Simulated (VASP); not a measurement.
# MnS: the band gap up a ladder of functionals, part 3 of 3

Aim: the band gap of MnS at many levels of theory on one cell, with the cost of each. The start cell is built, not measured: it takes the structure of a Materials Project entry for MnSe (space group 225 there), with some of its atoms replaced by other elements, volume scaled by an estimate. LASPH is on for some levels and off for others; the table marks which.

VASP 6.6.1, plane waves and PAW; the level of theory is named at each step.

Still holding for the runs below: The cell holds one magnetic atom, so no antiferromagnetic order fits into it. Experiment finds antiferromagnetic order in this phase (below 150 K, arxiv:1108.4537), so this ferromagnetic run describes another state.

So far, least gap on mesh and path (eV): step 10 (bands, level HSE06) 0.512. The relaxed cell has a = 5.112 Å (conventional setting).

## 12. Bands with TPSS

This step: TPSS, spin-polarised from a ferromagnetic start (one magnetic atom a cell); plane waves and PAW (Mn_pv, S) (VASP 6.6.1).

TPSS is an older meta-GGA.

INCAR

```
SYSTEM = MnS
PREC = Accurate
ENCUT = 400
EDIFF = 1E-06
NELM = 100
ISMEAR = 0
SIGMA = 0.02
LREAL = .FALSE.
ALGO = Normal
METAGGA = TPSS
LASPH = .TRUE.
NBANDS = 22
ISPIN = 2
MAGMOM = 4 0
LMAXMIX = 4
LORBIT = 11
LWAVE = .FALSE.
LCHARG = .FALSE.
KPAR = 4
```

POSCAR

```
MnS
1.0
    0.0000000000      2.5558353322      2.5558353322
    2.5558353322      0.0000000000      2.5558353322
    2.5558353322      2.5558353322      0.0000000000
Mn S
1 1
Direct
    0.0000000000      0.0000000000      0.0000000000
    0.5000000000      0.5000000000      0.5000000000
```

KPOINTS

```
Automatic mesh
0
Gamma
5 5 5
0 0 0
```

KPOINTS_OPT

```
Line mode
16
Line-mode
Reciprocal
  0.00000000   0.00000000   0.00000000 GAMMA
  0.50000000   0.00000000   0.50000000 X

  0.50000000   0.00000000   0.50000000 X
  0.50000000   0.25000000   0.75000000 W

  0.50000000   0.25000000   0.75000000 W
  0.37500000   0.37500000   0.75000000 K

  0.37500000   0.37500000   0.75000000 K
  0.00000000   0.00000000   0.00000000 GAMMA

  0.00000000   0.00000000   0.00000000 GAMMA
  0.50000000   0.50000000   0.50000000 L

  0.50000000   0.50000000   0.50000000 L
  0.62500000   0.25000000   0.62500000 U

  0.62500000   0.25000000   0.62500000 U
  0.50000000   0.25000000   0.75000000 W

  0.50000000   0.25000000   0.75000000 W
  0.50000000   0.50000000   0.50000000 L

  0.50000000   0.50000000   0.50000000 L
  0.37500000   0.37500000   0.75000000 K

  0.62500000   0.25000000   0.62500000 U
  0.50000000   0.00000000   0.50000000 X
```

PAW data sets: Mn_pv and S (PBE family, release 64).

Started as:

```bash
> mpirun -np 4 vasp_std
```

Run time: 37 s. Hardware: 4 MPI ranks of Intel Xeon 6975P-C (Granite Rapids), shared host; peak memory 0.61 GiB; 2.4 min of CPU time.

At this level the cell is under a tension of 2.3 GPa, so at these settings it is away from equilibrium.

Spin up. Electronic bands along the path, in eV, zero at the Fermi level; # counts the bands kept:

| point | #5 | #6 | #7 | #8 | #9 | #10 | #11 | #12 |
| --- | --- | --- | --- | --- | --- | --- | --- | --- |
| Γ | -3.58 | -2.17 | -2.17 | -2.17 | 2.01 | 8.59 | 8.59 | 8.59 |
| 0.47 of the way | -3.46 | -2.18 | -2.18 | -1.74 | 4.20 | 6.20 | 6.64 | 8.94 |
| X | -3.31 | -2.99 | -2.99 | -2.42 | 0.94 | 5.22 | 10.45 | 12.55 |
| 0.53 of the way | -2.99 | -2.94 | -2.72 | -2.32 | 2.39 | 5.71 | 8.99 | 9.46 |
| W | -2.94 | -2.94 | -2.62 | -2.25 | 4.36 | 6.94 | 7.04 | 7.04 |
| 0.53 of the way | -3.05 | -2.83 | -2.45 | -1.96 | 3.34 | 6.24 | 8.04 | 8.23 |
| K | -3.07 | -2.80 | -2.40 | -1.62 | 2.60 | 6.12 | 8.50 | 9.28 |
| 0.53 of the way | -3.26 | -2.52 | -2.11 | -0.05 | 4.59 | 6.34 | 6.66 | 7.05 |
| Γ | -3.58 | -2.17 | -2.17 | -2.17 | 2.01 | 8.59 | 8.59 | 8.59 |
| 0.53 of the way | -3.40 | -2.88 | -0.61 | -0.61 | 3.61 | 7.06 | 7.06 | 7.19 |
| L | -3.14 | -2.72 | 0.32 | 0.32 | 2.61 | 5.40 | 5.40 | 9.16 |
| 0.47 of the way | -3.13 | -2.78 | -1.12 | -0.36 | 3.61 | 5.21 | 6.65 | 8.55 |
| U | -3.07 | -2.80 | -2.40 | -1.62 | 2.60 | 6.12 | 8.50 | 9.28 |
| 0.53 of the way | -3.05 | -2.84 | -2.47 | -2.02 | 3.51 | 6.28 | 7.92 | 8.02 |
| W | -2.94 | -2.94 | -2.62 | -2.25 | 4.36 | 6.94 | 7.04 | 7.04 |
| 0.47 of the way | -3.15 | -2.81 | -1.56 | -0.97 | 4.52 | 4.67 | 7.48 | 8.05 |
| L | -3.14 | -2.72 | 0.32 | 0.32 | 2.61 | 5.40 | 5.40 | 9.16 |
| 0.53 of the way | -3.13 | -2.79 | -1.37 | -0.52 | 3.55 | 5.44 | 6.97 | 8.35 |
| K | -3.07 | -2.80 | -2.40 | -1.62 | 2.60 | 6.12 | 8.50 | 9.28 |
| jump to U | -3.07 | -2.80 | -2.40 | -1.62 | 2.60 | 6.12 | 8.50 | 9.28 |
| 0.53 of the way | -3.01 | -2.95 | -2.69 | -2.39 | 1.48 | 5.41 | 9.84 | 11.29 |
| X | -3.31 | -2.99 | -2.99 | -2.42 | 0.94 | 5.22 | 10.45 | 12.55 |

Of the projections kept (Mn, S), the largest for each band there; the rest of the weight can lie on other orbitals:

| point | #5 | #6 | #7 | #8 | #9 | #10 | #11 | #12 |
| --- | --- | --- | --- | --- | --- | --- | --- | --- |
| Γ | Mn 1.00 | S 0.95 | S 0.95 | S 0.95 | S 0.57 | Mn 1.00 | Mn 1.00 | Mn 1.00 |
| X | Mn 1.00 | Mn 1.00 | Mn 1.00 | Mn 0.96 | Mn 0.88 | Mn 1.00 | S 0.81 | Mn 0.60 |
| W | Mn 0.90 | Mn 0.90 | Mn 0.96 | Mn 0.91 | Mn 0.58 | Mn 0.85 | S 0.61 | S 0.61 |
| K | Mn 1.00 | Mn 0.96 | Mn 0.94 | Mn 0.71 | Mn 0.80 | Mn 0.53 | S 0.80 | Mn 0.73 |
| Γ | Mn 1.00 | S 0.95 | S 0.95 | S 0.95 | S 0.57 | Mn 1.00 | Mn 1.00 | Mn 1.00 |
| L | Mn 1.00 | Mn 0.95 | Mn 0.57 | Mn 0.57 | Mn 0.53 | Mn 1.00 | Mn 1.00 | S 0.53 |

There is no gap at this level.

## 13. Bands with HSE03

This step: HSE03, spin-polarised from a ferromagnetic start (one magnetic atom a cell); plane waves and PAW (Mn_pv, S) (VASP 6.6.1).

HSE03, as typed here, screens exact exchange more strongly than HSE06 (HFSCREEN 0.3 against 0.2).

Changes to INCAR since step 12:

```diff
@@ -9,5 +9,8 @@
 ALGO = Normal
-METAGGA = TPSS
+LHFCALC = .TRUE.
+AEXX = 0.25
+GGA = PE
+HFSCREEN = 0.3
 LASPH = .TRUE.
-NBANDS = 22
+NBANDS = 16
 ISPIN = 2
@@ -15,2 +18,3 @@
 LMAXMIX = 4
+PRECFOCK = Fast
 LORBIT = 11
```

POSCAR is that of step 12.

KPOINTS is that of step 12.

Changes to KPOINTS_OPT since step 12:

```diff
@@ -1,3 +1,3 @@
 Line mode
-16
+6
 Line-mode
```

Started as:

```bash
> mpirun -np 4 vasp_std
```

Run time: 5.4 min. Hardware: 4 MPI ranks; peak memory 0.99 GiB.

Spin up. Electronic bands along the path, in eV, zero at the valence-band top; v1 is the highest filled band, c1 the lowest empty one:

| point | v4 | v3 | v2 | v1 | c1 | c2 |
| --- | --- | --- | --- | --- | --- | --- |
| Γ | -5.13 | -2.01 | -2.01 | -2.01 | 2.93 | 9.41 |
| 0.40 of the way | -5.04 | -2.34 | -2.34 | -2.32 | 5.34 | 7.29 |
| X | -4.48 | -3.91 | -3.91 | -3.88 | 1.55 | 5.88 |
| 0.60 of the way | -4.27 | -4.11 | -3.89 | -3.15 | 3.40 | 6.67 |
| W | -4.12 | -4.03 | -4.03 | -3.02 | 5.13 | 7.76 |
| 0.40 of the way | -4.39 | -4.08 | -3.72 | -2.77 | 4.41 | 7.26 |
| K | -4.56 | -4.09 | -3.59 | -2.15 | 3.26 | 7.03 |
| 0.60 of the way | -4.84 | -3.30 | -2.36 | -0.53 | 5.28 | 7.36 |
| Γ | -5.13 | -2.01 | -2.01 | -2.01 | 2.93 | 9.41 |
| 0.40 of the way | -4.97 | -3.51 | -1.24 | -1.24 | 4.49 | 7.86 |
| L | -4.63 | -3.96 | 0.00 | 0.00 | 3.44 | 6.15 |
| 0.40 of the way | -4.62 | -4.00 | -1.37 | -0.57 | 4.39 | 5.89 |
| U | -4.56 | -4.09 | -3.59 | -2.15 | 3.26 | 7.03 |
| 0.60 of the way | -4.39 | -4.08 | -3.72 | -2.77 | 4.41 | 7.26 |
| W | -4.12 | -4.03 | -4.03 | -3.02 | 5.13 | 7.76 |
| 0.40 of the way | -4.61 | -4.05 | -2.64 | -1.73 | 5.20 | 5.85 |
| L | -4.63 | -3.96 | 0.00 | 0.00 | 3.44 | 6.15 |
| 0.60 of the way | -4.61 | -4.03 | -2.37 | -1.10 | 4.16 | 6.66 |
| K | -4.56 | -4.09 | -3.59 | -2.15 | 3.26 | 7.03 |
| jump to U | -4.56 | -4.09 | -3.59 | -2.15 | 3.26 | 7.03 |
| 0.60 of the way | -4.41 | -4.35 | -3.66 | -3.44 | 1.97 | 6.06 |
| X | -4.48 | -3.91 | -3.91 | -3.88 | 1.55 | 5.88 |

Of the projections kept (Mn, S), the largest for each band there; the rest of the weight can lie on other orbitals:

| point | v4 | v3 | v2 | v1 | c1 | c2 |
| --- | --- | --- | --- | --- | --- | --- |
| Γ | Mn 1.00 | S 0.95 | S 0.95 | S 0.95 | S 0.55 | Mn 1.00 |
| X | Mn 1.00 | S 0.87 | S 0.87 | Mn 0.94 | Mn 0.90 | Mn 1.00 |
| W | Mn 0.95 | Mn 0.81 | Mn 0.81 | Mn 0.78 | Mn 0.60 | Mn 0.84 |
| K | Mn 1.00 | Mn 0.91 | Mn 0.87 | Mn 0.52 | Mn 0.82 | Mn 0.52 |
| Γ | Mn 1.00 | S 0.95 | S 0.95 | S 0.95 | S 0.55 | Mn 1.00 |
| L | Mn 1.00 | Mn 0.93 | S 0.55 | S 0.55 | Mn 0.52 | Mn 1.00 |

The gap is 0.28 eV, between states of opposite spin. PBE gave none; this run took 28 times the core time, on fewer points of the path.

## 14. The ladder as a table

This step: ladder of functionals on one cell; plane waves and PAW (VASP 6.6.1).

This step runs nothing: it gathers the runs above.

A gap of 0 means none; cost is the wall time of each run, as given at its step, times its ranks, without the set-up around it; direct gaps are within one spin; LASPH differs between rows, which moves results and costs too. Results by level, by row:

| level | gap (eV) | least direct gap (eV) | pressure (GPa) | largest site moment (μB) | cost (core minutes) | LASPH |
| --- | --- | --- | --- | --- | --- | --- |
| PBE | 0 | - | -0.62 | 4.145 | 0.773 | off |
| LDA | 0 | - | -12.61 | 3.833 | 0.68 | off |
| PBEsol | 0 | - | -8.79 | 3.929 | 0.68 | off |
| r2SCAN | 0 | - | 4.34 | 4.436 | 2.47 | on |
| TB-mBJ | 0 | - | - | 4.477 | 2 | on |
| HSE06 | 0.512 | 3.662 | - | 4.538 | 21.9 | on |
| LAK | 0 | - | 7.75 | 4.446 | 2.53 | on |
| TPSS | 0 | - | -2.33 | 4.191 | 2.47 | on |
| HSE03 | 0.277 | 3.444 | - | 4.535 | 21.5 | on |

## 15. What came out

| Item | Value |
| --- | --- |
| gap, PBE | none |
| gap, LDA | none |
| gap, PBEsol | none |
| gap, r2SCAN | none |
| gap, TB-mBJ | none |
| gap, HSE06 | 0.512 eV |
| gap, LAK | none |
| gap, TPSS | none |
| gap, HSE03 | 0.277 eV |

For MnS the functional decides between no gap (PBE) and 0.512 eV (HSE06), while across these levels the cost spans a factor of 32. HSE06 gives 0.51 eV where PBE gives none, at about 28 times the core time, though on fewer points of the path. TB-mBJ lands -0.51 eV from HSE06 at 9.1 % of its cost. PBE, LDA, PBEsol, r2SCAN, TB-mBJ, LAK and TPSS give no gap, while the others do. All levels use one geometry and one mesh, kept coarse to afford the hybrids, so no gap here is fully converged. Costs come from a shared host, and the hybrids use PRECFOCK = Fast. Only ferromagnetic starts were used, while the crystal orders antiferromagnetically, so what depends on the order belongs to another state. These are single-particle gaps of a static lattice, without excitons or temperature. The cell holds one magnetic atom, so all runs start ferromagnetic whatever order the crystal takes, and the gap depends on that order. LASPH is on for some levels and off for others, so differences between them are not the functional's alone. Nothing here tests the cell against competing phases.

[Lines on the potential files, build, host, timing and source positions are cut from VASP's logs without a mark.]

[Logs are printed without paths, hosts, clocks, repeated set-up lines and the standing remarks that a program may print on its own settings, such as how far it seeks lower states.]

[Hosts, paths, dates, database ids (printed as entryN), source tags and the programs' standing remarks are cut or masked in the printed files.]

[A measured line is paired with the nearest computed mode of its activity, which favours agreement.]

[In band tables of VASP the shares of atoms and orbitals are scaled to a sum of 1 inside the atoms' spheres.]
